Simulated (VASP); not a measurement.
Input of a VASP 6.6.1 run:

Contents of POSCAR:

```
HfTaN2
1.0
    1.5744582692      0.9090139056      5.1535734771
   -1.5744582692      0.9090139056      5.1535734771
    0.0000000000     -1.8180278111      5.1535734771
Hf Ta N
1 1 2
Direct
    0.0000000000      0.0000000000      0.0000000000
    0.5000000000      0.5000000000      0.5000000000
    0.2495196165      0.2495196165      0.2495196165
    0.7504803835      0.7504803835      0.7504803835
```

Contents of INCAR.step1:

```
ALGO     = Normal         # electronic algorithm
EDIFF    = 1E-4           # SCF threshold, eV
ENCUT    = 520            # plane-wave cutoff, eV
GGA      = PE             # functional
ISMEAR   = 0              # smearing method
LASPH    = True           # aspherical terms in the spheres
LCHARG   = False          # write CHGCAR
LREAL    = False          # projectors in reciprocal space
LWAVE    = True           # write WAVECAR
NBANDS   = 24             # bands
NELM     = 100            # most SCF steps
PREC     = Accurate       # precision mode
SIGMA    = 0.05           # smearing width, eV
```

Contents of INCAR.step2:

```
ALGO     = Normal         # electronic algorithm
EDIFF    = 1E-6           # SCF threshold, eV
ENCUT    = 520            # plane-wave cutoff, eV
ISIF     = 2              # what is computed and relaxed
ISMEAR   = 0              # smearing method
ISTART   = 1            
LASPH    = True           # aspherical terms in the spheres
LCHARG   = False          # write CHGCAR
LMIXTAU  = True         
LREAL    = False          # projectors in reciprocal space
LWAVE    = False          # write WAVECAR
METAGGA  = R2SCAN         # meta-GGA
NBANDS   = 24             # bands
NELM     = 100            # most SCF steps
PREC     = Accurate       # precision mode
SIGMA    = 0.05           # smearing width, eV
```

Contents of KPOINTS:

```
k-points
0
Gamma
  8 8 8
```

Potentials or basis: VASP PAW PBE potentials, release 64 (Hf_pv, Ta_pv, N).

The run is started by

```sh
$ cat potpaw_PBE.64/Hf_pv/POTCAR potpaw_PBE.64/Ta_pv/POTCAR potpaw_PBE.64/N/POTCAR > POTCAR
$ cp INCAR.step1 INCAR
$ mpirun -np 1 vasp_std > vasp.out
$ cp INCAR.step2 INCAR
$ mpirun -np 1 vasp_std > vasp.out
```

Problem. Estimate the pressure.

Solution. -0.8 GPa.

Problem. Predict the band gap on the k mesh.

Solution. Zero (an odd number of electrons rules out a gap without spin polarisation).

Problem. Predict the largest force.

Solution. 0.206 eV/Å.

Forces in eV/Å, atoms in the order of the input:
```
Hf   0.000  0.000  0.000
Ta   0.000  0.000  0.000
N    0.000  0.000  0.206
N    0.000  0.000 -0.206
```

Caveat: the PAW data sets were made with another functional, which shifts forces and pressure a little; spin-orbit coupling is left out, which moves the levels of the heavy elements.

Cost: the r2SCAN single point behind this (4 atoms in its input) took 11 min on one MPI rank of Intel Xeon Platinum 8488C (Sapphire Rapids). The host was shared with other jobs, which can slow a run.
